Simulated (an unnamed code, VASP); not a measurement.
**Cross-check of AlH3 (Pnnm (measured, COD) AlH3, size series) between VASP and the unnamed code**

One calculation is typed for both programs; each brings its own data sets. How far apart do they land? Of the first pair: The structure shown is the start of the unnamed-code relaxation below; VASP solves that cell, so the two are compared at the walk's first step.

Method: plane waves, with VASP 6.6.1 beside it; PBE, in the unnamed code.

### 1. The starting structure

The cell holds 96 atoms: 24 Al and 72 H. Cell: a = 10.761 Å, b = 7.356 Å, c = 11.550 Å, α = 90.0°, β = 90.0°, γ = 90.0°. It derives from AlH3 (Pnnm (measured, COD)), repeated 2×1×2. As first built, before any earlier steps moved the atoms or strained the cell (in the runner's words): Pnnm (measured, COD) AlH3 (cell 5.381, 7.356, 5.775, 90, 90, 90), 2 x 1 x 2 conventional cells; ideal positions.

### 2. The unnamed code: relaxation, PBE

The unnamed code runs on its default PAW (the set named soft_2) files.

The two programs are compared at the cell with which this relaxation starts, whose forces are those of its first step.

File input.yaml:

```yaml
crystal:
  lattice:
    - [10.7612, 0.0, 0.0]
    - [0.0, 7.3555, 0.0]
    - [0.0, 0.0, 11.5502]
  atoms:
    - { symbol: Al, position: [0.0, 0.0, 0.25] }
    - { symbol: Al, position: [0.25, 0.5, 0.0] }
    - { symbol: Al, position: [0.39371, 0.08486, 0.0] }
    - { symbol: Al, position: [0.10629, 0.91514, 0.0] }
    - { symbol: Al, position: [0.35629, 0.58486, 0.25] }
    - { symbol: Al, position: [0.14371, 0.41514, 0.25] }
    - { symbol: H, position: [0.0, 0.5, 0.25] }
    - { symbol: H, position: [0.25, 0.0, 0.0] }
    - { symbol: H, position: [0.3811, 0.0777, 0.1544] }
    - { symbol: H, position: [0.1189, 0.9223, 0.1544] }
    - { symbol: H, position: [0.3689, 0.5777, 0.0956] }
    - { symbol: H, position: [0.1311, 0.4223, 0.0956] }
    - { symbol: H, position: [0.1189, 0.9223, 0.3456] }
    - { symbol: H, position: [0.3811, 0.0777, 0.3456] }
    - { symbol: H, position: [0.1311, 0.4223, 0.4044] }
    - { symbol: H, position: [0.3689, 0.5777, 0.4044] }
    - { symbol: H, position: [0.0468, 0.1302, 0.0] }
    - { symbol: H, position: [0.4532, 0.8698, 0.0] }
    - { symbol: H, position: [0.2032, 0.6302, 0.25] }
    - { symbol: H, position: [0.2968, 0.3698, 0.25] }
    - { symbol: H, position: [0.3125, 0.2775, 0.0] }
    - { symbol: H, position: [0.1875, 0.7225, 0.0] }
    - { symbol: H, position: [0.4375, 0.7775, 0.25] }
    - { symbol: H, position: [0.0625, 0.2225, 0.25] }
    - { symbol: Al, position: [0.0, 0.0, 0.75] }
    - { symbol: Al, position: [0.25, 0.5, 0.5] }
    - { symbol: Al, position: [0.39371, 0.08486, 0.5] }
    - { symbol: Al, position: [0.10629, 0.91514, 0.5] }
    - { symbol: Al, position: [0.35629, 0.58486, 0.75] }
    - { symbol: Al, position: [0.14371, 0.41514, 0.75] }
[... 60 atom lines left out ...]
    - { symbol: H, position: [0.7032, 0.6302, 0.75] }
    - { symbol: H, position: [0.7968, 0.3698, 0.75] }
    - { symbol: H, position: [0.8125, 0.2775, 0.5] }
    - { symbol: H, position: [0.6875, 0.7225, 0.5] }
    - { symbol: H, position: [0.9375, 0.7775, 0.75] }
    - { symbol: H, position: [0.5625, 0.2225, 0.75] }
kpoints:
  mp_grid: { grid: [1, 1, 1] }
hamiltonian:
  xc: pbe
scf:
  occupations: { method: fixed }
output:
  forces: true
relax:
  f_tol: 0.05
  max_steps: 150
  cell: {}
```

Run with:

```bash
$ dft run input.yaml --threads 4 --pin off --max-ram 8192MiB --backend cpu --events-out ev --progress --plain --runs-dir out
```

Numbers of over 12 decimals in the logs are rounded to 6 here.

Log:

```text
Engine: dft, x86_64-unknown-linux-gnu
Pseudopotentials: kind: paw
Pseudopotential: Al, paw, valence charge 3, recommended cutoff 420 eV (normal), Al.paw
Pseudopotential: H, paw, valence charge 1, recommended cutoff 420 eV (normal), H.paw
Functional definition: PBE
  parameter kappa = 0.804
  parameter beta = 0.066725
  exchange = pbe_x(kappa = kappa, mu = beta*pi^2/3)
  correlation = pbe_c(beta = beta)
Crystal: 96 atoms, lattice volume = 914.245 Å³
Basis set: ecut = 420 eV, 17841 PW (Γ), exchange–correlation on 144×100×160 points (8 copies of the dense FFT grid, shifted against one another)
Bands: 168, of which v1, the nominal top of the filled ones, is band 72 counted from 1 (71 counted from 0)
Symmetry: 32 space group operations
Space group: Pnnm (ITA 58), of the structure as read, at distance tolerance 9.7e-5 Å
k-points: 1
Non-local potential: Al, projectors of the file, l = 0: 2, l = 1: 2, l = 2: 1
Non-local potential: H, projectors of the file, l = 0: 2, l = 1: 1
PAW form: soft (Blöchl's): semilocal exchange-correlation on the pseudo side does not see the compensation charge
PAW one-centre angular grid: Al, 110 points (default); XC on 64 Gauss nodes
PAW one-centre angular grid: H, 110 points (default); XC on 64 Gauss nodes
Initial density: superposition of atomic densities (neutral atoms: chi_scale 0, normalization atom), corrected by the library's trained network
Initial wavefunctions: pseudopotential atomic-orbital guess
Functional: x = pbe(κ = 0.804, μ = 0.219515), c = pbe(β = 0.066725)
SCF iter   1: F=—  HF=-14038.136673 eV  |F-HF|=—  |Δ(HF+E_count)|=         —  Δρ=3.85e-3  dr2=2.28e-1  ethr=1.77e-3  ⟨swp⟩=5.0  Hψ=553  notcnv=0  defer=90
preconditioner: auto → Resta (q_TF=auto, 2.005 Å⁻¹)  ε∞=2.7  [insulator: Δε(μ)=3.287 eV  Ē_g=11.189 eV  n_scr=120 (ndim 8)  ℏωp=14.7 eV  f_vac=0.000  ε∞_Penn≈2.7]
SCF iter   2: F=—  HF=-14038.075958 eV  |F-HF|=—  |Δ(HF+E_count)|=   6.07e-2  Δρ=1.59e-3  dr2=3.78e-2  ethr=1.58e-4  ⟨swp⟩=2.0  Hψ=179  notcnv=0  defer=93
SCF iter   3: F=—  HF=-14038.069870 eV  |F-HF|=—  |Δ(HF+E_count)|=   6.09e-3  Δρ=4.19e-4  dr2=1.50e-3  ethr=2.63e-5  ⟨swp⟩=3.0  Hψ=139  notcnv=0  defer=13
automatic band count: iteration 3 solves 88 bands in place of 168: the levels show a gap, and the empty bands left out lie too high to hold charge; the band table lists the bands solved (type scf.n_extra_bands for more)
SCF iter   4: F=—  HF=-14038.070752 eV  |F-HF|=—  |Δ(HF+E_count)|=   8.82e-4  Δρ=6.26e-5  dr2=5.06e-5  ethr=1.04e-6  ⟨swp⟩=2.0  Hψ=146  notcnv=0  defer=13
SCF iter   5: F=—  HF=-14038.071162 eV  |F-HF|=—  |Δ(HF+E_count)|=   4.09e-4  Δρ=1.54e-5  dr2=2.95e-6  ethr=3.51e-8  ⟨swp⟩=2.0  Hψ=151  notcnv=0  defer=9
SCF iter   6: F=—  HF=-14038.071167 eV  |F-HF|=—  |Δ(HF+E_count)|=   5.52e-6  Δρ=3.19e-6  dr2=1.24e-7  ethr=2.05e-9  ⟨swp⟩=2.0  Hψ=147  notcnv=0  defer=9
SCF iter   7: F=-14038.071167 eV  HF=-14038.071167 eV  |F-HF|=3.31e-9  |Δ(HF+E_count)|=   2.33e-7  Δρ=5.67e-7  dr2=2.99e-9  ethr=6.94e-11  ⟨swp⟩=4.0  Hψ=296  notcnv=0
SCF 1 converged in 7 iterations: F = -14038.071167 eV  dr2 = 2.99e-9
  greatest PAW one-centre occupation: 0.393 electrons in one spin orbital (limit 2), on the Al atom at site 77 (counted from 0), in its partial waves of l = 0
relax step   1: F+E_penalty+E_count = -14038.07116742 eV  Δ(F+E_penalty+E_count) = +0.000e0 eV  max|allowed force component| = 7.828e-1 eV/Å  Δτ_max = 0.0000 Å  P = +0.257 GPa  Ω = 914.245 Å³  (7 SCF iters, dr2 threshold 1.00e-7 eV, accepted)
Crystal: 96 atoms, lattice volume = 955.230 Å³
Basis set: ecut = 420 eV, 18665 PW (Γ), exchange–correlation on 144×100×160 points (8 copies of the dense FFT grid, shifted against one another)
Initial density: handed on by an earlier stage of this run
Initial wavefunctions: those handed on with the density
iter 1 solved again at ethr=2.11e-3 eV; its pass at ethr=3.10e-3 eV (dr2=3.04e0 eV) is discarded
SCF iter   1: F=—  HF=-14042.148633 eV  |F-HF|=—  |Δ(HF+E_count)|=         —  Δρ=2.01e-2  dr2=3.09e0  ethr=2.11e-3  ⟨swp⟩=1.0  Hψ=318  notcnv=0  defer=11
automatic band count: iteration 1 solves 88 bands in place of 168: the levels show a gap, and the empty bands left out lie too high to hold charge; the band table lists the bands solved (type scf.n_extra_bands for more)
preconditioner: auto → Resta (q_TF=auto, 1.990 Å⁻¹)  ε∞=4.4  [insulator: Δε(μ)=3.379 eV  Ē_g=7.820 eV  n_scr=124 (ndim 8)  ℏωp=14.4 eV  f_vac=0.026  ε∞_Penn≈4.4]
SCF iter   2: F=—  HF=-14041.532672 eV  |F-HF|=—  |Δ(HF+E_count)|=   6.16e-1  Δρ=1.07e-2  dr2=9.26e-1  ethr=2.11e-3  ⟨swp⟩=1.0  Hψ=79  notcnv=0  defer=9
SCF iter   3: F=—  HF=-14041.304433 eV  |F-HF|=—  |Δ(HF+E_count)|=   2.28e-1  Δρ=7.14e-4  dr2=5.49e-3  ethr=6.43e-4  ⟨swp⟩=3.0  Hψ=147  notcnv=0  defer=12
[...]
atom  90  H      0.00103574     0.00121283     0.00000000
  atom  91  H      0.00103574    -0.00121283    -0.00000000
  atom  92  H     -0.00103574     0.00121283     0.00000000
  atom  93  H      0.00110746    -0.00169018    -0.00000000
  atom  94  H     -0.00110746     0.00169018     0.00000000
  atom  95  H     -0.00110746    -0.00169018    -0.00000000
  atom  96  H      0.00110746     0.00169018     0.00000000
  max |Σ_I F_I| component: 1.26e-17 eV/Å
--- Stress (GPa, compression-positive) ---
       -0.008686       0.000000       0.000000
        0.000000      -0.016994      -0.000000
        0.000000      -0.000000       0.000179
  P = ⅓ Tr σ = -0.0085 GPa (-0.085 kbar)
--- Relaxed structure (6 steps of the walk, 6 accepted, 2 SCFs on fresh bases) ---
  F+E_penalty+E_count = -14041.98606913 eV   max|allowed force component| = 5.054e-3 eV/Å   (the final SCF, on the basis selected at the relaxed cell)
  cell:  # Å, volume = 938.3798 Å³
    - [10.994015, 0, 0]
    - [0, 7.279936, 0]
    - [0, 0, 11.724512]
  atoms:
    - { symbol: Al, position: [-1.087271721066368e-19, 0, 0.250000] }
    - { symbol: Al, position: [0.25, 0.5, 0] }
    - { symbol: Al, position: [0.395187, 0.085228, 0] }
    - { symbol: Al, position: [0.104813, 0.914772, 0] }
    - { symbol: Al, position: [0.354813, 0.585228, 0.250000] }
    - { symbol: Al, position: [0.145187, 0.414772, 0.250000] }
    - { symbol: H, position: [-1.0872717210663682e-19, 0.5, 0.250000] }
    - { symbol: H, position: [0.25, 0, 0] }
    - { symbol: H, position: [0.402815, 0.088775, 0.147991] }
    - { symbol: H, position: [0.097185, 0.911225, 0.147991] }
    - { symbol: H, position: [0.347185, 0.588775, 0.102009] }
    - { symbol: H, position: [0.152815, 0.411225, 0.102009] }
    - { symbol: H, position: [0.097185, 0.911225, 0.352009] }
    - { symbol: H, position: [0.402815, 0.088775, 0.352009] }
    - { symbol: H, position: [0.152815, 0.411225, 0.397991] }
    - { symbol: H, position: [0.347185, 0.588775, 0.397991] }
    - { symbol: H, position: [0.049072, 0.140341, 0] }
    - { symbol: H, position: [0.450928, 0.859659, 0] }
    - { symbol: H, position: [0.200928, 0.640341, 0.250000] }
    - { symbol: H, position: [0.299072, 0.359659, 0.250000] }
    - { symbol: H, position: [0.341028, 0.303948, 0] }
    - { symbol: H, position: [0.158972, 0.696052, 0] }
    - { symbol: H, position: [0.408972, 0.803948, 0.250000] }
    - { symbol: H, position: [0.091028, 0.196052, 0.250000] }
    - { symbol: Al, position: [-1.087271721066368e-19, 0, 0.750000] }
    - { symbol: Al, position: [0.25, 0.5, 0.500000] }
    - { symbol: Al, position: [0.395187, 0.085228, 0.500000] }
    - { symbol: Al, position: [0.104813, 0.914772, 0.500000] }
    - { symbol: Al, position: [0.354813, 0.585228, 0.750000] }
    - { symbol: Al, position: [0.145187, 0.414772, 0.750000] }
    - { symbol: H, position: [-1.0872717210663684e-19, 0.5, 0.750000] }
    - { symbol: H, position: [0.25, 0, 0.500000] }
    - { symbol: H, position: [0.402815, 0.088775, 0.647991] }
    - { symbol: H, position: [0.097185, 0.911225, 0.647991] }
    - { symbol: H, position: [0.347185, 0.588775, 0.602009] }
    - { symbol: H, position: [0.152815, 0.411225, 0.602009] }
[...]
- { symbol: Al, position: [0.5, 0, 0.250000] }
    - { symbol: Al, position: [0.75, 0.5, 0] }
    - { symbol: Al, position: [0.895187, 0.085228, 0] }
    - { symbol: Al, position: [0.604813, 0.914772, 0] }
    - { symbol: Al, position: [0.854813, 0.585228, 0.250000] }
    - { symbol: Al, position: [0.645187, 0.414772, 0.250000] }
[...]
- { symbol: Al, position: [0.5, 0, 0.750000] }
    - { symbol: Al, position: [0.75, 0.5, 0.500000] }
    - { symbol: Al, position: [0.895187, 0.085228, 0.500000] }
    - { symbol: Al, position: [0.604813, 0.914772, 0.500000] }
    - { symbol: Al, position: [0.854813, 0.585228, 0.750000] }
    - { symbol: Al, position: [0.645187, 0.414772, 0.750000] }
[...]
- { symbol: H, position: [0.549072, 0.140341, 0.500000] }
    - { symbol: H, position: [0.950928, 0.859659, 0.500000] }
    - { symbol: H, position: [0.700928, 0.640341, 0.750000] }
    - { symbol: H, position: [0.799072, 0.359659, 0.750000] }
    - { symbol: H, position: [0.841028, 0.303948, 0.500000] }
    - { symbol: H, position: [0.658972, 0.696052, 0.500000] }
    - { symbol: H, position: [0.908972, 0.803948, 0.750000] }
    - { symbol: H, position: [0.591028, 0.196052, 0.750000] }
```

Run time: 7.7 s. Hardware: 4 threads of AMD EPYC 9R45 (Zen 5), shared host; peak memory 0.84 GiB.

The column dr2 measures how far the density is from self-consistency, as an energy; F and HF (Harris–Foulkes) agree once it is small.

(Part 1 of 2 ends here.)

[Lines on the potential files, build, host, timing and source positions are cut from VASP's logs without a mark.]

[Logs are printed without paths, hosts, clocks, repeated set-up lines and the standing remarks that a program may print on its own settings, such as how far it seeks lower states.]

[Hosts, paths, dates, database ids (printed as entryN), source tags and the programs' standing remarks are cut or masked in the printed files.]

[VASP runs that did not converge can be left out without a line of their own.]
